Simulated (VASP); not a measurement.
# SrMg (P4mm) in VASP: further runs

Runs on SrMg. Level: r2SCAN. Tasks: single point.

Program: VASP 6.6.1. These are calculated values, not measurements. Logs are shortened: lines on timing, memory, paths and dates and some standing lists are left out, and cuts for length are marked.

## Step 1: The cell of the first run

The structure is tetragonal, space group P4mm (No. 99). Conventional cell: a = 3.900 Å, b = 3.900 Å, c = 3.900 Å, α = 90.00°, β = 90.00°, γ = 90.00°. Within 4.1 Å of Sr (site symmetry 4mm) lie 8 Mg at 3.12 to 3.69 Å and 6 Sr at 3.90 Å. Within 4.1 Å of Mg (site symmetry 4mm) lie 8 Sr at 3.12 to 3.69 Å and 6 Mg at 3.90 Å.

## Step 2: Single point, r2SCAN (all Mg atoms moved -0.500 Å, as atom 2 along Cartesian [0 0 1])

Contents of POSCAR:

```
SrMg
1.0
    3.9000000000      0.0000000000      0.0000000000
    0.0000000000      3.9000000000      0.0000000000
    0.0000000000      0.0000000000      3.9000000000
Sr Mg
1 1
Direct
    0.5000000000      0.5000000000      0.5000000000
    0.0000000000      0.0000000000     -0.1282051282
```

Contents of INCAR.step1:

```
SYSTEM = SrMg
ALGO = Normal ; EDIFF = 1E-4
ENCUT = 520 ; GGA = PE
ISMEAR = 0 ; LASPH = .True.
LCHARG = .False. ; LREAL = .False.
LWAVE = .True. ; NBANDS = 13
NELM = 80 ; PREC = Accurate
SIGMA = 0.15
```

Contents of INCAR.step2:

```
SYSTEM = SrMg
ALGO = Normal ; EDIFF = 1E-7
ENCUT = 520 ; ISIF = 2
ISMEAR = 0 ; ISTART = 1
LASPH = .True. ; LCHARG = .True.
LELF = .True. ; LMIXTAU = .True.
LREAL = .False. ; LVHAR = .True.
LWAVE = .False. ; METAGGA = R2SCAN
NBANDS = 13 ; NELM = 80
PREC = Accurate ; SIGMA = 0.15
```

Contents of KPOINTS:

```
k-points
0
Gamma
  12 12 12
  0 0 0
```

Potentials or basis: VASP PAW PBE potentials, release 64 (Sr_sv, Mg).

The run is started by

```console
> cat potpaw_PBE.64/Sr_sv/POTCAR potpaw_PBE.64/Mg/POTCAR > POTCAR
> cp INCAR.step1 INCAR
> mpirun -np 1 vasp_std > vasp.out
> cp INCAR.step2 INCAR
> mpirun -np 1 vasp_std > vasp.out
```

OUTCAR:

```text
SYSTEM = SrMg
   EDIFF = 1E-7
   ENCUT = 520
   ISIF = 2
   ISMEAR = 0
   ISTART = 1
   LASPH = .True.
   LREAL = .False.
   METAGGA = R2SCAN
   NELM = 80
   PREC = Accurate

 ion  position               nearest neighbor table
   1  0.500  0.500  0.500-   2 3.12   2 3.12   2 3.12   2 3.12   2 3.69   2 3.69   2 3.69   2 3.69

   2  0.000  0.000  0.872-   1 3.12   1 3.12   1 3.12   1 3.12   1 3.69   1 3.69   1 3.69   1 3.69

  LATTYP: Found a simple cubic cell.
 ALAT       =     3.9000000000

  Lattice vectors:

 A1 = (   3.9000000000,   0.0000000000,   0.0000000000)
 A2 = (   0.0000000000,   3.9000000000,   0.0000000000)
 A3 = (   0.0000000000,   0.0000000000,   3.9000000000)

Analysis of symmetry for initial positions (statically):
=====================================================================
 Subroutine PRICEL returns:
 Original cell was already a primitive cell.

 Routine SETGRP: Setting up the symmetry group for a
 simple cubic supercell.

 Subroutine GETGRP returns: Found  8 space group operations
 (whereof  8 operations were pure point group operations)
 out of a pool of 48 trial point group operations.

The static configuration has the point symmetry C_4v.

Analysis of symmetry for dynamics (positions and initial velocities):
=====================================================================
 Subroutine PRICEL returns:
 Original cell was already a primitive cell.

 Routine SETGRP: Setting up the symmetry group for a
 simple cubic supercell.

 Subroutine GETGRP returns: Found  8 space group operations
 (whereof  8 operations were pure point group operations)
 out of a pool of 48 trial point group operations.

The dynamic configuration has the point symmetry C_4v.

 Subroutine INISYM returns: Found  8 space group operations
 (whereof  8 operations are pure point group operations),
 and found     1 'primitive' translations

----------------------------------------------------------------------------------------

                                     Primitive cell

  volume of cell :      59.3190

  direct lattice vectors                    reciprocal lattice vectors
     3.900000000  0.000000000  0.000000000     0.256410256  0.000000000  0.000000000
     0.000000000  3.900000000  0.000000000     0.000000000  0.256410256  0.000000000
     0.000000000  0.000000000  3.900000000     0.000000000  0.000000000  0.256410256

  length of vectors
     3.900000000  3.900000000  3.900000000     0.256410256  0.256410256  0.256410256

  position of ions in fractional coordinates (direct lattice)
     0.500000000  0.500000000  0.500000000
     0.000000000  0.000000000  0.871794872

  ion indices of the primitive-cell ions
   primitive index   ion index
                 1           1
                 2           2

----------------------------------------------------------------------------------------

 KPOINTS: k-points

Automatic generation of k-mesh.
 Grid dimensions read from file:
 generate k-points for:   12   12   12

 Generating k-lattice:

  Cartesian coordinates                     Fractional coordinates (reciprocal lattice)
     0.021367521  0.000000000  0.000000000     0.083333333  0.000000000  0.000000000
     0.000000000  0.021367521  0.000000000     0.000000000  0.083333333  0.000000000
     0.000000000  0.000000000  0.021367521     0.000000000  0.000000000  0.083333333

  Length of vectors
     0.021367521  0.021367521  0.021367521

  Shift w.r.t. Gamma in fractional coordinates (k-lattice)
     0.000000000  0.000000000  0.000000000

 Subroutine IBZKPT returns following result:
 ===========================================

 Found    196 irreducible k-points:

 Following reciprocal coordinates:
            Coordinates               Weight
  0.000000  0.000000  0.000000      1.000000
  0.083333  0.000000  0.000000      4.000000
  0.000000  0.000000  0.083333      2.000000
  0.166667  0.000000  0.000000      4.000000
  0.000000  0.000000  0.166667      2.000000
  0.250000  0.000000  0.000000      4.000000
[... 16 lines left out ...]
  0.000000  0.333333  0.083333      8.000000
  0.083333  0.000000  0.333333      8.000000
 [... further k-points ...]
   k-points           NKPTS =    196   k-points in BZ     NKDIM =    196   number of bands    NBANDS=     13
   number of dos      NEDOS =    301   number of ions     NIONS =      2
   total plane-waves  NPLWV =  27000
   dimension x,y,z NGX =    30 NGY =   30 NGZ =   30
   dimension x,y,z NGXF=    60 NGYF=   60 NGZF=   60
   ions per type =               1   1
   NGX,Y,Z   is equivalent  to a cutoff of  12.79, 12.79, 12.79 a.u.
   NGXF,Y,Z  is equivalent  to a cutoff of  25.58, 25.58, 25.58 a.u.
 SYSTEM =  SrMg
   PREC   = accura    normal or accurate (medium, high low for compatibility)
   ISTART =      1    job   : 0-new  1-cont  2-samecut
   ICHARG =      0    charge: 1-file 2-atom 10-const
   ISPIN  =      1    spin polarized calculation?
   LNONCOLLINEAR =      F non collinear calculations
   LSORBIT =      F    spin-orbit coupling
   LASPH  =      T    aspherical Exc in radial PAW
   ENCUT  =  520.0 eV  38.22 Ry    6.18 a.u.   7.25  7.25  7.25*2*pi/ulx,y,z
   NELM   =     80;   NELMIN=  2; NELMDL=  0     # of ELM steps
   EDIFF  = 0.1E-06   stopping-criterion for ELM
   LREAL  =      F    real-space projection
   EDIFFG = 0.1E-05   stopping-criterion for IOM
   NSW    =      0    number of steps for IOM
   IBRION =     -1    ionic relax: 0-MD 1-quasi-New 2-CG
   NFREE  =      0    steps in history (QN), initial steepest desc. (CG)
   ISIF   =      2    stress and relaxation
   ISYM   =      2    0-nonsym 1-usesym 2-fastsym
   POTIM  = 0.5000    time-step for ionic-motion
   TEBEG  =    0.0;   TEEND  =   0.0 temperature during run
   PSTRESS=    0.0 pullay stress
   NELECT =      12.0000    total number of electrons
   NUPDOWN=      -1.0000    fix difference up-down
   EMIN   =  10.00;   EMAX   =-10.00  energy-range for DOS
   EFERMI =   0.00;   METHOD = LEGACY
   ISMEAR =     0;   SIGMA  =   0.15  broadening in eV -4-tet -1-fermi 0-gaus
   EFERMI_NEDOS =   21; number of points for ismear=-14 and -15
   IALGO  =     38    algorithm
   IMIX   =      4    mixing-type and parameters
     AMIX     =   0.40;   BMIX     =  1.00
     AMIX_MAG =   1.60;   BMIX_MAG =  1.00
  volume/ion in A,a.u.               =      29.66       200.15
  Fermi-wavevector in a.u.,A,eV,Ry     =   0.961031  1.816085 12.566071  0.923580
  Thomas-Fermi vector in A             =   2.090367
   LORBIT       =      0    0 simple, 1 ext, 2 COOP (PROOUT), +10 PAW based schemes
   METAGGA = R2SCAN    functional components
   LHFCALC =     F    Hartree Fock is set to
   AEXX    =    0.0000 exact exchange contribution
   IVDW    =     0    specifies the selected vdW correction
   LEPSILON=     F    determine dielectric tensor
   LRPA    =     F    only Hartree local field effects (RPA)
 non-spin polarized calculation
 Gauss-broadening in eV      SIGMA  =   0.15
  energy-cutoff  :      520.00
  volume of cell :       59.32
 maximum number of plane-waves:      1628
 NGX is ok and might be reduce to    30
   NGX = 15   NGY = 15   NGZ = 15

 number of electron      12.0000000 magnetization

 Free energy of the ion-electron system (eV)
  ---------------------------------------------------
  ext. energy  EPLUGINS =         0.00000000
  ---------------------------------------------------
  free energy    TOTEN  =       -18.67225181 eV

  energy without entropy =      -18.65566471  energy(sigma->0) =      -18.66395826

 E-fermi :   2.7682     XC(G=0):  -9.1217

 val. band max:        2.7635897017   @ k =   0.3333   0.3333   0.2500
 cond. band min:       2.7838328518   @ k =   0.0833   0.5000   0.5000
 fundamental gap:      0.0202431501
 Fermi energy:         2.7681582008

 k-point     1 :       0.0000    0.0000    0.0000
  band No.  band energies     occupation
      1     -34.1812      2.00000
      2     -15.5343      2.00000
      3     -15.5343      2.00000
      4     -15.5242      2.00000
      5      -2.7036      2.00000
      6       3.4678      0.00000
      7       3.5070      0.00000
      8       7.3373      0.00000
      9       7.3373      0.00000
     10       7.8859      0.00000
     11       8.1437      0.00000
     12       8.6395      0.00000
     13       8.6395      0.00000

 k-point     2 :       0.0833    0.0000    0.0000
  band No.  band energies     occupation
      1     -34.1799      2.00000
      2     -15.5564      2.00000
      3     -15.5323      2.00000
      4     -15.5220      2.00000
      5      -2.6101      2.00000
      6       3.4153      0.00000
      7       3.5554      0.00000
      8       6.9957      0.00000
      9       7.2202      0.00000
     10       7.4586      0.00000
     11       8.2533      0.00000
     12       8.9103      0.00000
     13       9.0733      0.00000

 k-point     3 :       0.0000    0.0000    0.0833
  band No.  band energies     occupation
      1     -34.1800      2.00000
      2     -15.5448      2.00000
      3     -15.5324      2.00000
      4     -15.5324      2.00000
      5      -2.6139      2.00000
      6       3.4358      0.00000
      7       3.5186      0.00000
      8       7.0820      0.00000
      9       7.0820      0.00000
     10       7.7235      0.00000
     11       8.1682      0.00000
     12       8.8945      0.00000
     13       8.8945      0.00000
[... 305 lines left out ...]
 k-point    23 :       0.0000    0.3333    0.0833
  band No.  band energies     occupation
      1     -34.1661      2.00000
      2     -15.7691      2.00000
      3     -15.5212      2.00000
      4     -15.5099      2.00000
      5      -1.2518      2.00000
      6       1.9148      2.00000
      7       4.2009      0.00000
      8       5.5710      0.00000
      9       5.6477      0.00000
     10       8.2080      0.00000
     11       8.2285      0.00000
     12       9.4105      0.00000
     13      10.4615      0.00000

 k-point    24 :       0.0833    0.0000    0.3333
  band No.  band energies     occupation
      1     -34.1667      2.00000
      2     -15.7450      2.00000
      3     -15.5335      2.00000
      4     -15.5111      2.00000
      5      -1.3016      2.00000
      6       1.8934      2.00000
      7       4.1056      0.00000
      8       5.6023      0.00000
      9       5.8191      0.00000
     10       8.0711      0.00000
     11       8.5048      0.00000
     12       9.6970      0.00000
     13      10.1509      0.00000

 [... further k-points ...]
[... 5 lines left out ...]
  --------------------------------------------------------------------------------------
  -------------------------------------------------------------------------------------
  Total        3.6242070      3.6242070      2.0740380      0.0000000      0.0000000      0.0000000
  in kB       97.8880688     97.8880688     56.0187584      0.0000000      0.0000000      0.0000000
  external PRESSURE =      83.9316320 kB  Pullay stress =       0.0000000 kB

 VOLUME and BASIS-vectors are now :
 -----------------------------------------------------------------------------
  energy-cutoff  :      520.00
  volume of cell :       59.32
      direct lattice vectors                 reciprocal lattice vectors
     3.900000000  0.000000000  0.000000000     0.256410256  0.000000000  0.000000000
     0.000000000  3.900000000  0.000000000     0.000000000  0.256410256  0.000000000
     0.000000000  0.000000000  3.900000000     0.000000000  0.000000000  0.256410256

 POSITION                                       TOTAL-FORCE (eV/Angst)
 -----------------------------------------------------------------------------------
      1.95000      1.95000      1.95000         0.000000      0.000000     -1.624922
      0.00000      0.00000      3.40000         0.000000     -0.000000      1.624922
 -----------------------------------------------------------------------------------
    total drift:                                0.000000      0.000000      0.000017

  FREE ENERGIE OF THE ION-ELECTRON SYSTEM (eV)
  ---------------------------------------------------
  free  energy   TOTEN  =       -18.6722518146 eV

  energy  without entropy=      -18.6556647077  energy(sigma->0) =      -18.66395826
```

Run time: 3.2 min. Hardware: 1 thread of Intel Xeon 6975P-C (Granite Rapids), shared host; peak memory 0.31 GiB.

Results:

```yaml
Free_energy: -18.6723 eV
Pressure: 8.4 GPa
Largest_force: 1.625 eV/Å
Band_gap_on_the_k_mesh: zero (bands 6 and 7 overlap by 1.48 eV)
```

Forces on the atoms (eV/Å):
```
Sr   0.000  0.000 -1.625
Mg   0.000  0.000  1.625
```

Caveat: the cell differs from its parent crystal (all Mg atoms moved -0.500 Å, as atom 2 along Cartesian [0 0 1]); the cell stands under pressure; the PAW data sets were made with another functional, which shifts forces and pressure a little.

## Step 3: Single point, r2SCAN (all Mg atoms moved +0.375 Å, as atom 2 along Cartesian [0 0 1])

Edit POSCAR of step 2 so:

```diff
@@ -9,2 +9,2 @@
     0.5000000000      0.5000000000      0.5000000000
-    0.0000000000      0.0000000000     -0.1282051282
+    0.0000000000      0.0000000000      0.0961538462
```

Contents of INCAR.step1:

```
SYSTEM = SrMg
PREC = Accurate ; ENCUT = 520
ISMEAR = 0 ; SIGMA = 0.15
LREAL = .FALSE. ; LASPH = .TRUE.
NELM = 60 ; NBANDS = 13
GGA = PE ; ALGO = Normal
EDIFF = 1E-4 ; LWAVE = .TRUE.
LCHARG = .FALSE.
```

Contents of INCAR.step2:

```
SYSTEM = SrMg
PREC = Accurate ; ENCUT = 520
EDIFF = 1E-7 ; ISMEAR = 0
SIGMA = 0.15 ; LREAL = .FALSE.
LASPH = .TRUE. ; NELM = 60
ALGO = Normal ; ISIF = 2
LWAVE = .FALSE. ; LCHARG = .FALSE.
METAGGA = R2SCAN ; LMIXTAU = .TRUE.
NBANDS = 13 ; ISTART = 1
```

Contents of KPOINTS:

```
regular mesh
0
G
  12 12 12
  0 0 0
```

Potentials or basis: VASP PAW PBE potentials, release 64 (Sr_sv, Mg).

The run is started by

```console
> cat potpaw_PBE.64/Sr_sv/POTCAR potpaw_PBE.64/Mg/POTCAR > POTCAR
> cp INCAR.step1 INCAR
> mpirun -np 1 vasp_std > vasp.out
> cp INCAR.step2 INCAR
> mpirun -np 1 vasp_std > vasp.out
```

Run time: 3.3 min. Hardware: 1 thread of Intel Xeon 6975P-C (Granite Rapids), shared host; peak memory 0.31 GiB.

It converged, with:

```yaml
Free_energy: -18.8536 eV
Pressure: 7.7 GPa
Largest_force: 1.268 eV/Å
Band_gap_on_the_k_mesh: zero (bands 6 and 7 overlap by 1.59 eV)
```

Forces on the atoms (eV/Å):
```
Sr   0.000  0.000  1.268
Mg   0.000  0.000 -1.268
```

Stress tensor (GPa, compression positive):
```
8.44 0.00 0.00
0.00 8.44 0.00
0.00 0.00 6.08
```

Levels at points of the mesh, in eV from the Fermi level:
| k point | band 2 | band 3 | band 4 | band 5 | band 6 | band 7 | band 8 | band 9 | band 10 | band 11 |
| --- | --- | --- | --- | --- | --- | --- | --- | --- | --- | --- |
| (0.00, 0.00, 0.00) | -18.28 | -18.28 | -18.27 | -5.48 | 0.77 | 0.78 | 4.62 | 4.62 | 4.97 | 5.48 |
| (0.50, 0.00, 0.00) | -18.59 | -18.25 | -18.24 | -2.78 | -2.47 | 1.94 | 2.53 | 2.74 | 5.45 | 5.94 |
| (0.00, 0.00, 0.50) | -18.57 | -18.25 | -18.25 | -2.94 | -2.36 | 1.86 | 2.68 | 2.68 | 5.74 | 5.90 |
| (0.50, 0.50, 0.00) | -18.53 | -18.53 | -18.21 | -2.52 | 0.13 | 0.13 | 0.78 | 3.73 | 3.73 | 6.80 |
| (0.00, 0.50, 0.50) | -18.53 | -18.52 | -18.22 | -2.42 | -0.02 | 0.11 | 0.82 | 3.42 | 3.64 | 7.21 |
| (0.50, 0.50, 0.50) | -18.49 | -18.49 | -18.48 | -0.97 | -0.82 | -0.82 | 1.56 | 4.10 | 4.10 | 4.29 |

Caveat: the cell differs from its parent crystal (all Mg atoms moved +0.375 Å, as atom 2 along Cartesian [0 0 1]); the cell stands under pressure; the PAW data sets were made with another functional, which shifts forces and pressure a little.

## Step 4: Single point, r2SCAN (all Mg atoms moved -0.250 Å, as atom 2 along Cartesian [0 0 1])

Edit POSCAR of step 3 so:

```diff
@@ -9,2 +9,2 @@
     0.5000000000      0.5000000000      0.5000000000
-    0.0000000000      0.0000000000      0.0961538462
+    0.0000000000      0.0000000000     -0.0641025641
```

Contents of INCAR.step1:

```
SYSTEM = SrMg
ALGO = Normal
EDIFF = 1E-4
ENCUT = 520
GGA = PE
ISMEAR = 0
LASPH = .True.
LCHARG = .False.
LREAL = .False.
LWAVE = .True.
NBANDS = 13
NELM = 100
PREC = Accurate
SIGMA = 0.15
```

Contents of INCAR.step2:

```
SYSTEM = SrMg
ALGO = Normal
EDIFF = 1E-7
ENCUT = 520
ISIF = 2
ISMEAR = 0
ISTART = 1
LASPH = .True.
LCHARG = .False.
LMIXTAU = .True.
LREAL = .False.
LWAVE = .False.
METAGGA = R2SCAN
NBANDS = 13
NELM = 100
PREC = Accurate
SIGMA = 0.15
```

Contents of KPOINTS:

```
k-points
0
Gamma
  12 12 12
  0 0 0
```

The run is started by

```console
> cat potpaw_PBE.64/Sr_sv/POTCAR potpaw_PBE.64/Mg/POTCAR > POTCAR
> cp INCAR.step1 INCAR
> mpirun -np 1 vasp_std > vasp.out
> cp INCAR.step2 INCAR
> mpirun -np 1 vasp_std > vasp.out
```

It took 4.1 min on 1 thread of Intel Xeon 6975P-C (Granite Rapids), shared host; peak memory 0.31 GiB.

Results (log left out):

```yaml
Free_energy: -18.9875 eV
Pressure: 7.1 GPa
Largest_force: 0.869 eV/Å
Band_gap_on_the_k_mesh: zero (bands 6 and 7 overlap by 1.67 eV)
```

Forces in eV/Å, atoms in the order of the input:
```
Sr   0.000  0.000 -0.869
Mg   0.000  0.000  0.869
```

Stress tensor (GPa, compression positive):
```
7.44 0.00 0.00
0.00 7.44 0.00
0.00 0.00 6.39
```

Levels at points of the mesh, in eV from the Fermi level:
```csv
k point,band 3,band 4,band 5,band 6,band 7,band 8,band 9,band 10
"(0.00, 0.00, 0.00)",-18.26,-18.26,-5.49,0.82,0.82,4.68,4.68,4.84
"(0.50, 0.00, 0.00)",-18.23,-18.23,-2.79,-2.49,1.99,2.60,2.70,5.49
"(0.00, 0.00, 0.50)",-18.23,-18.23,-2.87,-2.43,1.95,2.67,2.67,5.63
"(0.50, 0.50, 0.00)",-18.51,-18.20,-2.50,0.12,0.12,0.73,3.68,3.68
"(0.00, 0.50, 0.50)",-18.51,-18.20,-2.45,0.05,0.12,0.75,3.53,3.64
"(0.50, 0.50, 0.50)",-18.47,-18.46,-0.92,-0.85,-0.85,1.53,4.14,4.14
```

Caveat: the cell differs from its parent crystal (all Mg atoms moved -0.250 Å, as atom 2 along Cartesian [0 0 1]); the cell stands under pressure; the PAW data sets were made with another functional, which shifts forces and pressure a little.

(Part 1 of 2 ends here.)
